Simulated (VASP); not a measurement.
# B16P15 (a cell with a defect) in VASP: further runs, part 2 of 2

VASP 6.6.1. The steps go on from the part before.

## Step 3: Electric field gradients, PBE, collinear spin

Contents of INCAR:

```
PREC = Accurate
ENCUT = 420
EDIFF = 1E-8
ISMEAR = -1
SIGMA = 0.01
LREAL = F
LASPH = T
NELM = 200
ALGO = Normal
ISIF = 2
LWAVE = F
LCHARG = F
ISPIN = 2
MAGMOM = 0.03 0.03 0.03 0.03 0.03 0.01 0.03 0.03 0.03 0.03 0.01 0.01 0.03 0.03 0.01 0.03 0.02 0.02 0.02 0.02 0.02 0.02 0.02 0.02 0.02 0.02 0.02 0.02 0.02 0.02 0.02
LORBIT = 11
NUPDOWN = 1.0
GGA = PE
LEFG = T
NELECT = 121.0
NBANDS = 86
GGA_COMPAT = F
```

Contents of KPOINTS:

```
Automatic mesh
0
Gamma
  1 1 1
  0.25 0.25 0.25
```

Contents of POSCAR:

```
B16P15
1.0
   -4.5480984036      4.5480984036     -4.5480984036
    4.5480984036      4.5480984036      4.5480984036
    4.5480984036     -4.5480984036     -4.5480984036
B P
16 15
Direct
    0.0000000000      0.0000000000      0.0000000000
    0.0000000000      0.2500000000      0.7500000000
    0.0000000000      0.5000000000      0.5000000000
    0.0000000000      0.7500000000      0.2500000000
    0.2500000000      0.0000000000      0.7500000000
    0.2500000000      0.2500000000      0.5000000000
    0.2500000000      0.5000000000      0.2500000000
    0.2500000000      0.7500000000      0.0000000000
    0.5000000000      0.0000000000      0.5000000000
    0.5000000000      0.2500000000      0.2500000000
    0.5000000000      0.5000000000      0.0000000000
    0.5000000000      0.7500000000      0.7500000000
    0.7500000000      0.0000000000      0.2500000000
    0.7500000000      0.2500000000      0.0000000000
    0.7500000000      0.5000000000      0.7500000000
    0.7500000000      0.7500000000      0.5000000000
    0.0000000000      0.0000000000      0.7500000000
    0.0000000000      0.2500000000      0.5000000000
    0.0000000000      0.5000000000      0.2500000000
    0.0000000000      0.7500000000      0.0000000000
    0.2500000000      0.0000000000      0.5000000000
    0.2500000000      0.2500000000      0.2500000000
    0.2500000000      0.5000000000      0.0000000000
    0.2500000000      0.7500000000      0.7500000000
    0.5000000000      0.0000000000      0.2500000000
    0.5000000000      0.2500000000      0.0000000000
    0.5000000000      0.7500000000      0.5000000000
    0.7500000000      0.0000000000      0.0000000000
    0.7500000000      0.2500000000      0.7500000000
    0.7500000000      0.5000000000      0.5000000000
    0.7500000000      0.7500000000      0.2500000000
```

Potentials or basis: VASP PAW PBE potentials, release 64 (B, P).

Run with:

```
cat potpaw_PBE.64/B/POTCAR potpaw_PBE.64/P/POTCAR > POTCAR
mpirun -np 1 vasp_std > vasp.out
```

OUTCAR:

```text
PREC = Accurate
   ENCUT = 420
   EDIFF = 1E-8
   ISMEAR = -1
   LREAL = F
   LASPH = T
   NELM = 200
   ISIF = 2
   ISPIN = 2
   LORBIT = 11
   NUPDOWN = 1.0
   GGA = PE
   NELECT = 121.0

 ion  position               nearest neighbor table
   1  0.000  0.000  0.000-  17 1.97  20 1.97  22 1.97  28 1.97
   2  0.000  0.250  0.750-  17 1.97  18 1.97  23 1.97  29 1.97
   3  0.000  0.500  0.500-  18 1.97  19 1.97  24 1.97  30 1.97
   4  0.000  0.750  0.250-  19 1.97  20 1.97  21 1.97  31 1.97
   5  0.250  0.000  0.750-  17 1.97  21 1.97  24 1.97  26 1.97
   6  0.250  0.250  0.500-  18 1.97  21 1.97  22 1.97
   7  0.250  0.500  0.250-  19 1.97  22 1.97  23 1.97  27 1.97
   8  0.250  0.750  0.000-  20 1.97  23 1.97  24 1.97  25 1.97
   9  0.500  0.000  0.500-  21 1.97  25 1.97  27 1.97  29 1.97
  10  0.500  0.250  0.250-  22 1.97  25 1.97  26 1.97  30 1.97
  11  0.500  0.500  0.000-  23 1.97  26 1.97  31 1.97
  12  0.500  0.750  0.750-  24 1.97  27 1.97  28 1.97
  13  0.750  0.000  0.250-  18 1.97  25 1.97  28 1.97  31 1.97
  14  0.750  0.250  0.000-  19 1.97  26 1.97  28 1.97  29 1.97
  15  0.750  0.500  0.750-  20 1.97  29 1.97  30 1.97
  16  0.750  0.750  0.500-  17 1.97  27 1.97  30 1.97  31 1.97
  17  0.000  0.000  0.750-   1 1.97   2 1.97   5 1.97  16 1.97
  18  0.000  0.250  0.500-   2 1.97   3 1.97   6 1.97  13 1.97
  19  0.000  0.500  0.250-   3 1.97   4 1.97   7 1.97  14 1.97
  20  0.000  0.750  0.000-   1 1.97   4 1.97   8 1.97  15 1.97
  21  0.250  0.000  0.500-   4 1.97   5 1.97   6 1.97   9 1.97
[... 8 lines left out ...]
  30  0.750  0.500  0.500-   3 1.97  10 1.97  15 1.97  16 1.97
  31  0.750  0.750  0.250-   4 1.97  11 1.97  13 1.97  16 1.97

  LATTYP: Found a body centered cubic cell.
 ALAT       =     9.0961968072

  Lattice vectors:

 A1 = (  -4.5480984036,   4.5480984036,  -4.5480984036)
 A2 = (   4.5480984036,   4.5480984036,   4.5480984036)
 A3 = (   4.5480984036,  -4.5480984036,  -4.5480984036)

[... 441 lines left out ...]
    total drift:                               -0.000014     -0.000014      0.000014

  FREE ENERGIE OF THE ION-ELECTRON SYSTEM (eV)
  ---------------------------------------------------
  free  energy   TOTEN  =      -207.6518262900 eV

  energy  without entropy=     -207.6280861758  energy(sigma->0) =     -207.63995623

 Electric field gradients (V/A^2)
---------------------------------------------------------------------
 ion       V_xx      V_yy      V_zz      V_xy      V_xz      V_yz
---------------------------------------------------------------------
   1       0.489    -0.978     0.489     0.900    -1.924    -0.900
   2       0.489    -0.978     0.489    -0.900     1.924    -0.900
   3       0.489     0.489    -0.978    -1.924     0.900    -0.900
   4       0.489     0.489    -0.978     1.924    -0.900    -0.900
   5       0.489    -0.978     0.489     0.900     1.924     0.900
   6      -0.000     0.000    -0.000    13.635   -13.635   -13.635
[... 23 lines left out ...]
  30       3.675     3.675    -7.350    -7.509    -1.273     1.274
  31       3.675    -7.350     3.675     1.273    -7.509    -1.273
---------------------------------------------------------------------

 Electric field gradients after diagonalization (V/A^2)
 (convention: |V_zz| > |V_xx| > |V_yy|)
----------------------------------------------------------------------
 ion       V_xx      V_yy      V_zz     asymmetry (V_yy - V_xx)/ V_zz
----------------------------------------------------------------------
   1      -1.435    -1.403     2.838       0.011
   2      -1.435    -1.403     2.838       0.011
   3      -1.435    -1.403     2.838       0.011
   4      -1.435    -1.403     2.838       0.011
   5      -1.435    -1.403     2.838       0.011
   6     -13.635   -13.635    27.270       0.000
[... 23 lines left out ...]
  30      -7.524    -3.834    11.358       0.325
  31      -7.524    -3.833    11.357       0.325
----------------------------------------------------------------------

           NMR quadrupolar parameters

 Cq : quadrupolar parameter    Cq=e*Q*V_zz/h
 eta: asymmetry parameters     (V_yy - V_xx)/ V_zz
 Q  : nuclear electric quadrupole moment in mb (millibarn)
----------------------------------------------------------------------
 ion       Cq(MHz)       eta       Q (mb)
----------------------------------------------------------------------
   1       0.007       0.011       1.000
   2       0.007       0.011       1.000
   3       0.007       0.011       1.000
   4       0.007       0.011       1.000
   5       0.007       0.011       1.000
   6       0.066       0.000       1.000
[... 23 lines left out ...]
  30       0.027       0.325       1.000
  31       0.027       0.325       1.000
----------------------------------------------------------------------

 total charge

# of ion       s       p       d       tot
------------------------------------------
    1        0.661   1.243   0.000   1.904
    2        0.661   1.243   0.000   1.904
    3        0.661   1.243   0.000   1.904
    4        0.661   1.243   0.000   1.904
    5        0.661   1.243   0.000   1.904
    6        0.671   1.059   0.000   1.730
[... 23 lines left out ...]
   30        0.985   1.552   0.000   2.537
   31        0.985   1.552   0.000   2.537
--------------------------------------------------
tot         25.396  42.413   0.000  67.808

 magnetization (x)

# of ion       s       p       d       tot
------------------------------------------
    1        0.001   0.025   0.000   0.026
    2        0.001   0.025   0.000   0.026
    3        0.001   0.025   0.000   0.026
    4        0.001   0.025   0.000   0.026
    5        0.001   0.025   0.000   0.026
    6       -0.000   0.009   0.000   0.009
[... 23 lines left out ...]
   30        0.000   0.019   0.000   0.019
   31        0.000   0.019   0.000   0.019
--------------------------------------------------
tot          0.014   0.636   0.000   0.650
```

OSZICAR:

```text
N       E                     dE             d eps       ncg     rms          rms(c)
DAV:   1     0.302422718576E+03    0.30242E+03   -0.46837E+04   344   0.106E+03
DAV:   2    -0.185166493400E+03   -0.48759E+03   -0.45960E+03   418   0.197E+02
[... 12 lines left out ...]
DAV:  15    -0.207651825444E+03   -0.96518E-05   -0.11505E-05   376   0.110E-02    0.557E-03
DAV:  16    -0.207651825911E+03   -0.46780E-06   -0.13933E-06   416   0.398E-03    0.272E-03
DAV:  17    -0.207651826062E+03   -0.15097E-06   -0.90587E-08   408   0.972E-04    0.159E-03
DAV:  18    -0.207651826263E+03   -0.20050E-06   -0.45815E-08   400   0.741E-04    0.572E-04
DAV:  19    -0.207651826293E+03   -0.30508E-07   -0.76831E-09   288   0.298E-04    0.197E-04
DAV:  20    -0.207651826290E+03    0.32942E-08   -0.11264E-09   232   0.106E-04
   1 F= -.20765183E+03 E0= -.20763996E+03  d E =-.237401E-01  mag=     1.0000
```

stdout:

```text
POSCAR found type information on POSCAR B P
 POSCAR found :  2 types and      31 ions
 scaLAPACK will be used
 -----------------------------------------------------------------------------
|                                                                             |
[... 23 lines left out ...]
     0.0000671    -0.5469705     0.5469705    -0.2614696     1.1867770    -0.4528786
[... 114 lines left out ...]
ion  20
     0.0000365    -0.0440211     0.3604208    -0.1767060     0.0440211     0.3060638
     0.0000503    -0.0440211     0.3604208    -0.1767060     0.0440211     0.3060638
     0.0000692    -0.0440211     0.3604208    -0.1767060     0.0440211     0.3060638
     0.0000953    -0.0440211     0.3604208    -0.1767060     0.0440211     0.3060638

     0.0000365    -1.1553317     6.8802217    -2.9500105     1.1553317     5.1095681
     0.0000503    -1.15533
```

It took 3.3 min on 1 thread of Intel Xeon 8259CL, shared host; peak memory 0.5 GiB.

Results:

```yaml
Free_energy: -207.6518 eV
Largest_force: 1.066 eV/Å
Net_moment: 1.00 μB per cell
Site_moments: B +0.03, +0.01 (each value once); P +0.03, +0.02 (each value once) μB
Largest_electric_field_gradient_by_atom: B +2.8, +27.3 (each value once); P -4.6, +11.4 (each value once) V/Å²
Valence_electrons_inside_the_program's_atomic_spheres: B 1.90, 1.73 (each value once); P 2.53, 2.54 (each value once)
```

Forces on the atoms (eV/Å):
```
B    0.047 -0.163 -0.047
B    0.047  0.163  0.047
B    0.047 -0.047 -0.163
B    0.047  0.047  0.163
B   -0.047  0.163 -0.047
B   -0.616 -0.616  0.616
B   -0.047  0.047 -0.163
B   -0.163 -0.047  0.047
B    0.163 -0.047 -0.047
B    0.163  0.047  0.047
B    0.616 -0.616 -0.616
B    0.616  0.616  0.616
B   -0.163  0.047 -0.047
B   -0.047 -0.047  0.163
B   -0.616  0.616 -0.616
B   -0.047 -0.163  0.047
P    0.000  0.000  0.000
P    0.330  0.468 -0.468
P    0.000  0.000  0.000
P    0.330 -0.468  0.468
P    0.468  0.468 -0.330
P    0.468  0.330 -0.468
P   -0.468  0.468  0.330
P   -0.468 -0.330 -0.468
P    0.000  0.000  0.000
P   -0.330  0.468  0.468
P   -0.330 -0.468 -0.468
P   -0.468 -0.468 -0.330
P    0.468 -0.330  0.468
P    0.468 -0.468  0.330
P   -0.468  0.330  0.468
```

Electric field gradients, principal values (V/Å²):
| atom | least | middle | greatest (by size) |
| --- | --- | --- | --- |
| 1 B | -1.403 | -1.435 | 2.838 |
| 2 B | -1.403 | -1.435 | 2.838 |
| 3 B | -1.403 | -1.435 | 2.838 |
| 4 B | -1.403 | -1.435 | 2.838 |
| 5 B | -1.403 | -1.435 | 2.838 |
| 6 B | -13.635 | -13.635 | 27.270 |
| 7 B | -1.403 | -1.435 | 2.838 |
| 8 B | -1.403 | -1.435 | 2.838 |
| 9 B | -1.403 | -1.435 | 2.838 |
| 10 B | -1.403 | -1.435 | 2.838 |
| 11 B | -13.634 | -13.635 | 27.269 |
| 12 B | -13.634 | -13.635 | 27.269 |
| 13 B | -1.403 | -1.435 | 2.838 |
| 14 B | -1.403 | -1.435 | 2.838 |
| 15 B | -13.634 | -13.635 | 27.269 |
| 16 B | -1.403 | -1.435 | 2.838 |
| 17 P | 2.283 | 2.284 | -4.566 |
| 18 P | -3.833 | -7.524 | 11.357 |
| 19 P | 2.283 | 2.284 | -4.566 |
| 20 P | -3.833 | -7.524 | 11.357 |
| 21 P | -3.833 | -7.524 | 11.357 |
| 22 P | -3.833 | -7.524 | 11.357 |
| 23 P | -3.834 | -7.524 | 11.358 |
| 24 P | -3.834 | -7.524 | 11.358 |
| 25 P | 2.283 | 2.284 | -4.566 |
| 26 P | -3.834 | -7.524 | 11.358 |
| 27 P | -3.834 | -7.524 | 11.358 |
| 28 P | -3.833 | -7.524 | 11.357 |
| 29 P | -3.834 | -7.524 | 11.358 |
| 30 P | -3.834 | -7.524 | 11.358 |
| 31 P | -3.833 | -7.524 | 11.357 |

Caveat: the k points lie up to 0.98 Å⁻¹ apart; the cell carries a net charge on a neutralising background, which shifts energy and pressure; without QUAD_EFG the Cq values of the log hold for a quadrupole moment of 1 mb, not for the nuclei; the total moment is fixed, so each spin has its own Fermi level.
